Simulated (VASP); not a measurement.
# YS (I4/mmm) in VASP: a series of runs

The runs below take YS through single point, with r2SCAN.

All numbers are computed with VASP 6.6.1; they aren't measurements. Logs are shortened: lines on timing, memory, paths and dates and some standing lists are left out, and cuts for length are marked.

## (1) The cell of the first run

It takes space group I4/mmm (No. 139, tetragonal). Conventional cell: a = 3.764 Å, b = 3.764 Å, c = 5.405 Å, α = 90.00°, β = 90.00°, γ = 90.00°. Y (site symmetry 4/mmm) has 6 S at 2.66 to 2.70 Å within 3.5 Å. Within 3.5 Å of S (site symmetry 4/mmm) lie 6 Y at 2.66 to 2.70 Å.

## (2) Single point, r2SCAN (strain -0.030 along x and y, -0.015 along z)

POSCAR reads:

```
YS
1.0
    0.0000000000      2.6613405000      2.7024952500
    2.6613405000      0.0000000000      2.7024952500
    2.6613405000      2.6613405000      0.0000000000
Y S
1 1
Direct
    0.5000000000      0.5000000000      0.5000000000
    0.0000000000      0.0000000000      0.0000000000
```

INCAR.step1 reads:

```
SYSTEM = YS
PREC = Accurate
ENCUT = 520
ISMEAR = 0
SIGMA = 0.15
LREAL = .False.
LASPH = .True.
NELM = 80
NBANDS = 16
GGA = PE
ALGO = Normal
EDIFF = 1E-4
LWAVE = .True.
LCHARG = .False.
```

INCAR.step2 reads:

```
SYSTEM = YS
PREC = Accurate
ENCUT = 520
EDIFF = 1E-6
ISMEAR = 0
SIGMA = 0.15
LREAL = .False.
LASPH = .True.
NELM = 80
ALGO = Normal
ISIF = 2
LWAVE = .False.
LCHARG = .False.
METAGGA = R2SCAN
LMIXTAU = .True.
NBANDS = 16
ISTART = 1
```

KPOINTS reads:

```
Automatic mesh
0
Gamma
  16 16 16
  0 0 0
```

Potentials or basis: VASP PAW PBE potentials, release 64 (Y_sv, S).

Started as:

```sh
$ cat potpaw_PBE.64/Y_sv/POTCAR potpaw_PBE.64/S/POTCAR > POTCAR
$ cp INCAR.step1 INCAR
$ mpirun -np 1 vasp_std > vasp.out
$ cp INCAR.step2 INCAR
$ mpirun -np 1 vasp_std > vasp.out
```

OUTCAR:

```text
SYSTEM = YS
   PREC = Accurate
   ENCUT = 520
   EDIFF = 1E-6
   ISMEAR = 0
   LREAL = .False.
   LASPH = .True.
   NELM = 80
   ISIF = 2
   METAGGA = R2SCAN
   ISTART = 1

 ion  position               nearest neighbor table
   1  0.500  0.500  0.500-   2 2.66   2 2.66   2 2.66   2 2.66   2 2.70   2 2.70
   2  0.000  0.000  0.000-   1 2.66   1 2.66   1 2.66   1 2.66   1 2.70   1 2.70

  LATTYP: Found a body centered tetragonal cell.
 ALAT       =     3.7637038292
 C/A-ratio  =     1.4360828443

  Lattice vectors:

 A1 = (  -2.6613405000,   0.0000000000,   2.7024952500)
 A2 = (   2.6613405000,   0.0000000000,   2.7024952500)
 A3 = (   0.0000000000,   2.6613405000,  -2.7024952500)

Analysis of symmetry for initial positions (statically):
=====================================================================
 Subroutine PRICEL returns:
 Original cell was already a primitive cell.

 Routine SETGRP: Setting up the symmetry group for a
 body centered tetragonal supercell.

 Subroutine GETGRP returns: Found 16 space group operations
 (whereof 16 operations were pure point group operations)
 out of a pool of 16 trial point group operations.

The static configuration has the point symmetry D_4h.

Analysis of symmetry for dynamics (positions and initial velocities):
=====================================================================
 Subroutine PRICEL returns:
 Original cell was already a primitive cell.

 Routine SETGRP: Setting up the symmetry group for a
 body centered tetragonal supercell.

 Subroutine GETGRP returns: Found 16 space group operations
 (whereof 16 operations were pure point group operations)
 out of a pool of 16 trial point group operations.

The dynamic configuration has the point symmetry D_4h.

 Subroutine INISYM returns: Found 16 space group operations
 (whereof 16 operations are pure point group operations),
 and found     1 'primitive' translations

----------------------------------------------------------------------------------------

                                     Primitive cell

  volume of cell :      38.2821

  direct lattice vectors                    reciprocal lattice vectors
     0.000000000  2.661340500  2.702495250    -0.187875246  0.187875246  0.185014201
     2.661340500  0.000000000  2.702495250     0.187875246 -0.187875246  0.185014201
     2.661340500  2.661340500  0.000000000     0.187875246  0.187875246 -0.185014201

  length of vectors
     3.792916270  3.792916270  3.763703829     0.323766074  0.323766074  0.323766074

  position of ions in fractional coordinates (direct lattice)
     0.500000000  0.500000000  0.500000000
     0.000000000  0.000000000  0.000000000

  ion indices of the primitive-cell ions
   primitive index   ion index
                 1           1
                 2           2

----------------------------------------------------------------------------------------

 KPOINTS: Automatic mesh

Automatic generation of k-mesh.
 Grid dimensions read from file:
 generate k-points for:   16   16   16

 Generating k-lattice:

  Cartesian coordinates                     Fractional coordinates (reciprocal lattice)
    -0.011742203  0.011742203  0.011563388     0.062500000  0.000000000  0.000000000
     0.011742203 -0.011742203  0.011563388     0.000000000  0.062500000  0.000000000
     0.011742203  0.011742203 -0.011563388     0.000000000  0.000000000  0.062500000

  Length of vectors
     0.020235380  0.020235380  0.020235380

  Shift w.r.t. Gamma in fractional coordinates (k-lattice)
     0.000000000  0.000000000  0.000000000

 Subroutine IBZKPT returns following result:
 ===========================================

 Found    349 irreducible k-points:

 Following reciprocal coordinates:
            Coordinates               Weight
  0.000000  0.000000  0.000000      1.000000
  0.062500 -0.000000  0.000000      8.000000
  0.125000 -0.000000  0.000000      8.000000
  0.187500 -0.000000  0.000000      8.000000
  0.250000 -0.000000  0.000000      8.000000
  0.312500 -0.000000  0.000000      8.000000
[... 16 lines left out ...]
 -0.125000  0.062500  0.000000      8.000000
 -0.062500  0.062500  0.000000      4.000000
 [... further k-points ...]
   k-points           NKPTS =    349   k-points in BZ     NKDIM =    349   number of bands    NBANDS=     16
   number of dos      NEDOS =    301   number of ions     NIONS =      2
   total plane-waves  NPLWV =  21952
   dimension x,y,z NGX =    28 NGY =   28 NGZ =   28
   dimension x,y,z NGXF=    56 NGYF=   56 NGZF=   56
   ions per type =               1   1
   NGX,Y,Z   is equivalent  to a cutoff of  12.27, 12.27, 12.37 a.u.
   NGXF,Y,Z  is equivalent  to a cutoff of  24.55, 24.55, 24.74 a.u.
 SYSTEM =  YS
   PREC   = accura    normal or accurate (medium, high low for compatibility)
   ISTART =      1    job   : 0-new  1-cont  2-samecut
   ICHARG =      0    charge: 1-file 2-atom 10-const
   ISPIN  =      1    spin polarized calculation?
   LNONCOLLINEAR =      F non collinear calculations
   LSORBIT =      F    spin-orbit coupling
   LASPH  =      T    aspherical Exc in radial PAW
   ENCUT  =  520.0 eV  38.22 Ry    6.18 a.u.   7.05  7.05  7.00*2*pi/ulx,y,z
   NELM   =     80;   NELMIN=  2; NELMDL=  0     # of ELM steps
   EDIFF  = 0.1E-05   stopping-criterion for ELM
   LREAL  =      F    real-space projection
   EDIFFG = 0.1E-04   stopping-criterion for IOM
   NSW    =      0    number of steps for IOM
   IBRION =     -1    ionic relax: 0-MD 1-quasi-New 2-CG
   NFREE  =      0    steps in history (QN), initial steepest desc. (CG)
   ISIF   =      2    stress and relaxation
   ISYM   =      2    0-nonsym 1-usesym 2-fastsym
   POTIM  = 0.5000    time-step for ionic-motion
   TEBEG  =    0.0;   TEEND  =   0.0 temperature during run
   PSTRESS=    0.0 pullay stress
   NELECT =      17.0000    total number of electrons
   NUPDOWN=      -1.0000    fix difference up-down
   EMIN   =  10.00;   EMAX   =-10.00  energy-range for DOS
   EFERMI =   0.00;   METHOD = LEGACY
   ISMEAR =     0;   SIGMA  =   0.15  broadening in eV -4-tet -1-fermi 0-gaus
   EFERMI_NEDOS =   21; number of points for ismear=-14 and -15
   IALGO  =     38    algorithm
   IMIX   =      4    mixing-type and parameters
     AMIX     =   0.40;   BMIX     =  1.00
     AMIX_MAG =   1.60;   BMIX_MAG =  1.00
  volume/ion in A,a.u.               =      19.14       129.17
  Fermi-wavevector in a.u.,A,eV,Ry     =   1.248991  2.360250 21.224785  1.559978
  Thomas-Fermi vector in A             =   2.383052
   LORBIT       =      0    0 simple, 1 ext, 2 COOP (PROOUT), +10 PAW based schemes
   METAGGA = R2SCAN    functional components
   LHFCALC =     F    Hartree Fock is set to
   AEXX    =    0.0000 exact exchange contribution
   IVDW    =     0    specifies the selected vdW correction
   LEPSILON=     F    determine dielectric tensor
   LRPA    =     F    only Hartree local field effects (RPA)
 non-spin polarized calculation
 Gauss-broadening in eV      SIGMA  =   0.15
  energy-cutoff  :      520.00
  volume of cell :       38.28
 maximum number of plane-waves:      1047
   NGX = 15   NGY = 15   NGZ = 13

 number of electron      17.0000001 magnetization

 Free energy of the ion-electron system (eV)
  ---------------------------------------------------
  ext. energy  EPLUGINS =         0.00000000
  ---------------------------------------------------
  free energy    TOTEN  =       -32.70311892 eV

  energy without entropy =      -32.69485383  energy(sigma->0) =      -32.69898638

 E-fermi :   7.7106     XC(G=0): -11.4538

 val. band max:        7.6967559331   @ k =   0.4375   0.1875   0.0625
 cond. band min:       7.7118424153   @ k =   0.3750   0.1250   0.0000
 fundamental gap:      0.0150864822
 Fermi energy:         7.7105947323

 k-point     1 :       0.0000    0.0000    0.0000
  band No.  band energies     occupation
      1     -37.1071      2.00000
      2     -16.3937      2.00000
      3     -16.3936      2.00000
      4     -16.3887      2.00000
      5      -8.6224      2.00000
      6       3.7839      2.00000
[... 8 lines left out ...]
     15      15.0310      0.00000
     16      21.1632      0.00000

 k-point     2 :       0.0625   -0.0000    0.0000
  band No.  band energies     occupation
      1     -37.1054      2.00000
      2     -16.4190      2.00000
      3     -16.3949      2.00000
      4     -16.3918      2.00000
      5      -8.5653      2.00000
      6       3.5787      2.00000
[... 8 lines left out ...]
     15      15.2404      0.00000
     16      20.8008      0.00000

 k-point     3 :       0.1250   -0.0000    0.0000
  band No.  band energies     occupation
      1     -37.1005      2.00000
      2     -16.4936      2.00000
      3     -16.3986      2.00000
      4     -16.3971      2.00000
      5      -8.4017      2.00000
      6       2.9946      2.00000
[... 8 lines left out ...]
     15      15.8174      0.00000
     16      19.9217      0.00000

 k-point     4 :       0.1875   -0.0000    0.0000
  band No.  band energies     occupation
      1     -37.0931      2.00000
      2     -16.6016      2.00000
      3     -16.4047      2.00000
      4     -16.4040      2.00000
      5      -8.1535      2.00000
      6       2.2584      2.00000
[... 8 lines left out ...]
     15      16.5358      0.00000
     16      19.0951      0.00000

 k-point     5 :       0.2500   -0.0000    0.0000
  band No.  band energies     occupation
      1     -37.0844      2.00000
      2     -16.7239      2.00000
      3     -16.4136      2.00000
      4     -16.4104      2.00000
      5      -7.8529      2.00000
      6       1.5125      2.00000
[... 8 lines left out ...]
     15      16.7712      0.00000
     16      18.2105      0.00000

 k-point     6 :       0.3125   -0.0000    0.0000
  band No.  band energies     occupation
      1     -37.0756      2.00000
      2     -16.8412      2.00000
      3     -16.4226      2.00000
      4     -16.4168      2.00000
      5      -7.5400      2.00000
      6       0.8403      2.00000
[... 8 lines left out ...]
     15      16.7453      0.00000
     16      17.0198      0.00000

 k-point     7 :       0.3750   -0.0000    0.0000
  band No.  band energies     occupation
      1     -37.0682      2.00000
      2     -16.9372      2.00000
      3     -16.4301      2.00000
      4     -16.4222      2.00000
      5      -7.2609      2.00000
      6       0.3026      2.00000
[... 8 lines left out ...]
     15      15.8052      0.00000
     16      15.9243      0.00000

 k-point     8 :       0.4375   -0.0000    0.0000
  band No.  band energies     occupation
      1     -37.0632      2.00000
      2     -16.9997      2.00000
      3     -16.4351      2.00000
      4     -16.4257      2.00000
      5      -7.0648      2.00000
      6      -0.0484      2.00000
[... 8 lines left out ...]
     15      15.0047      0.00000
     16      15.2143      0.00000

 k-point     9 :       0.5000   -0.0000    0.0000
  band No.  band energies     occupation
      1     -37.0614      2.00000
      2     -17.0213      2.00000
      3     -16.4368      2.00000
      4     -16.4270      2.00000
      5      -6.9937      2.00000
      6      -0.1710      2.00000
[... 8 lines left out ...]
     15      14.8907      0.00000
     16      15.1817      0.00000
[... 172 lines left out ...]
 k-point    19 :      -0.3750    0.0625    0.0000
  band No.  band energies     occupation
      1     -37.0653      2.00000
      2     -16.9568      2.00000
      3     -16.4514      2.00000
      4     -16.4202      2.00000
      5      -7.1888      2.00000
      6       0.1866      2.00000
[... 8 lines left out ...]
     15      15.4413      0.00000
     16      15.7445      0.00000

 k-point    20 :      -0.3125    0.0625    0.0000
  band No.  band energies     occupation
      1     -37.0718      2.00000
      2     -16.8757      2.00000
      3     -16.4464      2.00000
      4     -16.4122      2.00000
      5      -7.4275      2.00000
      6       0.6266      2.00000
[... 8 lines left out ...]
     15      16.2909      0.00000
     16      16.9606      0.00000

 k-point    21 :      -0.2500    0.0625    0.0000
  band No.  band energies     occupation
      1     -37.0801      2.00000
      2     -16.7694      2.00000
      3     -16.4378      2.00000
      4     -16.4045      2.00000
      5      -7.7184      2.00000
      6       1.2098      2.00000
[... 8 lines left out ...]
     15      16.7972      0.00000
     16      17.2866      0.00000

 k-point    22 :      -0.1875    0.0625    0.0000
  band No.  band energies     occupation
      1     -37.0889      2.00000
      2     -16.6526      2.00000
      3     -16.4267      2.00000
      4     -16.3980      2.00000
      5      -8.0154      2.00000
      6       1.8800      2.00000
[... 8 lines left out ...]
     15      16.8020      0.00000
     16      18.2155      0.00000

 k-point    23 :      -0.1250    0.0625    0.0000
  band No.  band energies     occupation
      1     -37.0967      2.00000
      2     -16.5431      2.00000
      3     -16.4143      2.00000
      4     -16.3940      2.00000
      5      -8.2771      2.00000
      6       2.5704      2.00000
[... 8 lines left out ...]
     15      16.2223      0.00000
     16      19.2294      0.00000

 k-point    24 :      -0.0625    0.0625    0.0000
  band No.  band energies     occupation
      1     -37.1025      2.00000
      2     -16.4607      2.00000
      3     -16.4014      2.00000
      4     -16.3929      2.00000
      5      -8.4689      2.00000
      6       3.1936      2.00000
[... 8 lines left out ...]
     15      15.5801      0.00000
     16      20.3155      0.00000

 [... further k-points ...]

------------------------ aborting loop because EDIFF is reached ----------------------------------------

  FORCE on cell =-STRESS in cart. coord.  units (eV):
  Direction    XX          YY          ZZ          XY          YZ          ZX
  --------------------------------------------------------------------------------------
  -------------------------------------------------------------------------------------
  Total        3.2271510      3.2271510      2.0535761      0.0000000      0.0000000      0.0000000
  in kB      135.0622698    135.0622698     85.9459793      0.0000000      0.0000000      0.0000000
  external PRESSURE =     118.6901729 kB  Pullay stress =       0.0000000 kB

 VOLUME and BASIS-vectors are now :
 -----------------------------------------------------------------------------
  energy-cutoff  :      520.00
  volume of cell :       38.28
      direct lattice vectors                 reciprocal lattice vectors
     0.000000000  2.661340500  2.702495250    -0.187875246  0.187875246  0.185014201
     2.661340500  0.000000000  2.702495250     0.187875246 -0.187875246  0.185014201
     2.661340500  2.661340500  0.000000000     0.187875246  0.187875246 -0.185014201

 POSITION                                       TOTAL-FORCE (eV/Angst)
 -----------------------------------------------------------------------------------
      2.66134      2.66134      2.70250        -0.000000      0.000000      0.000000
      0.00000      0.00000      0.00000         0.000000     -0.000000     -0.000000
 -----------------------------------------------------------------------------------
    total drift:                                0.000000      0.000000      0.000000

  FREE ENERGIE OF THE ION-ELECTRON SYSTEM (eV)
  ---------------------------------------------------
  free  energy   TOTEN  =       -32.7031189197 eV

  energy  without entropy=      -32.6948538322  energy(sigma->0) =      -32.69898638
```

Run time: 16 min. Hardware: 1 thread of Intel Xeon 8259CL, shared host; peak memory 0.37 GiB.

What came out:

```
Free energy            : -32.7031 eV
Pressure               : 11.9 GPa
Band gap on the k mesh : zero (an odd number of electrons rules out a gap without spin polarisation)
```

Caveat: the cell differs from its parent crystal (strain -0.030 along x and y, -0.015 along z); the cell stands under pressure; the PAW data sets were made with another functional, which shifts forces and pressure a little.

## (3) Single point, r2SCAN (strain -0.030 along x and y, +0.000 along z)

POSCAR reads:

```
YS
1.0
    0.0000000000      2.6613405000      2.7436500000
    2.6613405000      0.0000000000      2.7436500000
    2.6613405000      2.6613405000      0.0000000000
Y S
1 1
Direct
    0.5000000000      0.5000000000      0.5000000000
    0.0000000000      0.0000000000      0.0000000000
```

INCAR.step1 reads:

```
PREC = Accurate
ENCUT = 520
ISMEAR = 0
SIGMA = 0.15
LREAL = False
LASPH = True
NELM = 60
NBANDS = 16
GGA = PE
ALGO = Normal
EDIFF = 1E-4
LWAVE = True
LCHARG = False
```

INCAR.step2 reads:

```
PREC = Accurate
ENCUT = 520
EDIFF = 1E-7
ISMEAR = 0
SIGMA = 0.15
LREAL = False
LASPH = True
NELM = 60
ALGO = Normal
ISIF = 2
LWAVE = False
LCHARG = False
METAGGA = R2SCAN
LMIXTAU = True
NBANDS = 16
ISTART = 1
```

KPOINTS reads:

```
Automatic mesh
0
Gamma
  16 16 16
```

Potentials or basis: VASP PAW PBE potentials, release 64 (Y_sv, S).

Started as:

```sh
$ cat potpaw_PBE.64/Y_sv/POTCAR potpaw_PBE.64/S/POTCAR > POTCAR
$ cp INCAR.step1 INCAR
$ mpirun -np 1 vasp_std > vasp.out
$ cp INCAR.step2 INCAR
$ mpirun -np 1 vasp_std > vasp.out
```

It took 22 min on 1 thread of Intel Xeon 8259CL, shared host; peak memory 0.37 GiB.

The run converged. Its results:

- Free energy: -32.7259 eV
- Pressure: 9.9 GPa
- Band gap on the k mesh: zero (an odd number of electrons rules out a gap without spin polarisation)

Stress tensor (GPa, compression positive):
```
12.91  0.00  0.00
 0.00 12.91  0.00
 0.00  0.00  3.95
```

Levels at points of the mesh, in eV from the Fermi level:
| k point | band 7 | band 8 | band 9 | band 10 | band 11 | band 12 |
| --- | --- | --- | --- | --- | --- | --- |
| (0.00, 0.00, 0.00) | -3.86 | -3.86 | -0.46 | -0.13 | -0.13 | 0.54 |
| (0.50, 0.00, 0.00) | -5.95 | -5.94 | 2.26 | 3.09 | 3.10 | 3.24 |
| (0.50, 0.50, 0.00) | -4.54 | -4.54 | -2.61 | 1.98 | 4.02 | 4.27 |
| (0.50, 0.00, 0.50) | -4.70 | -4.63 | -2.60 | 2.09 | 3.96 | 4.08 |

Caveat: the cell differs from its parent crystal (strain -0.030 along x and y, +0.000 along z); the cell stands under pressure; the PAW data sets were made with another functional, which shifts forces and pressure a little.
